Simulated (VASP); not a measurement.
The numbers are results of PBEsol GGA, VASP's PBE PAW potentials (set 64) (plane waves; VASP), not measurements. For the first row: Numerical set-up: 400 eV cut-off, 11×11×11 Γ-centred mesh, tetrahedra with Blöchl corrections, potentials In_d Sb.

```json
[
 {"system": "InSb (zinc blende)", "energy (eV/atom)": "-3.8500"},
 {"system": "In (bct)", "energy (eV/atom)": "-2.9843"},
 {"system": "Sb (a7)", "energy (eV/atom)": "-4.5604"}
]
```

The references are the elements' solids at the same level; no temperature or zero-point terms are added.    Spin-orbit coupling is left out.

Problem. What is the formation energy per atom of InSb?

Solution. The references average (1×(-2.9843) + 1×(-4.5604))/2 = -3.7723 eV, so the formation energy is -3.8500 − (-3.7723) = -0.078 eV/atom. Measured: -0.160 eV/atom at 298 K (as given by Yubo Zhang et al., npj Computational Materials (2018), doi:10.1038/s41524-018-0065-z).
